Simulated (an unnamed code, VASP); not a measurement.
**Rb3Mg: VASP beside the unnamed code**

```
CELL_PARAMETERS angstrom
-3.22727 3.22727 6.18757
3.22727 -3.22727 6.18757
3.22727 3.22727 -6.18757
ATOMIC_POSITIONS crystal
Rb 0.24834 0.74920 0.50380
Rb 0.75313 0.24879 0.50170
Rb 0.49764 0.50136 0.00465
Mg 0.99711 0.99973 0.00043
```

Change from the starting cell: atoms moved at random, drawn with an rms of 0.05 Å.

Alike in both runs: task single point; functional PBE; k mesh 6 × 6 × 6; occupations fermi-dirac, width 0.05 eV; no spin polarisation.

```csv
,VASP,unnamed code
version,VASP 6.6.1,unnamed code
potentials or method,"VASP PAW PBE potentials, release 64 (Rb_sv, Mg)",unnamed-code PAW
plane-wave cutoff (eV),520,420
valence electrons in the cell,29,37
```

|  | VASP | unnamed code | unnamed code less VASP |
| --- | --- | --- | --- |
| gap on the k mesh at the Fermi level (eV) | none | none | - |
| pressure (GPa) | 0.0 | 0.0 | 0.00 |
| largest component of the traceless stress (GPa) | 0.06 | 0.06 | 0.000 |
| rms of the force components (eV/Å) | 0.009 | 0.009 | 0.0000 |

Atom by atom the forces differ by 0.000 eV/Å (rms over components). A gap of «none» marks a metal or a gap that the smearing closes. The two sets of potentials don't hold the same shells in valence.

Run times:

- unnamed code: 29 s of wall time on 2 threads of an Arm Neoverse V1, started by `dft run input.yaml --threads 2 --pin off --max-ram 5120MiB --backend cpu --events-out ev --progress --plain --runs-dir out`.

Each time is that of a single run on a shared host, so it is rough. A time includes anything else that the run computed. The unnamed code was a development build. These times show the scale of the cost.
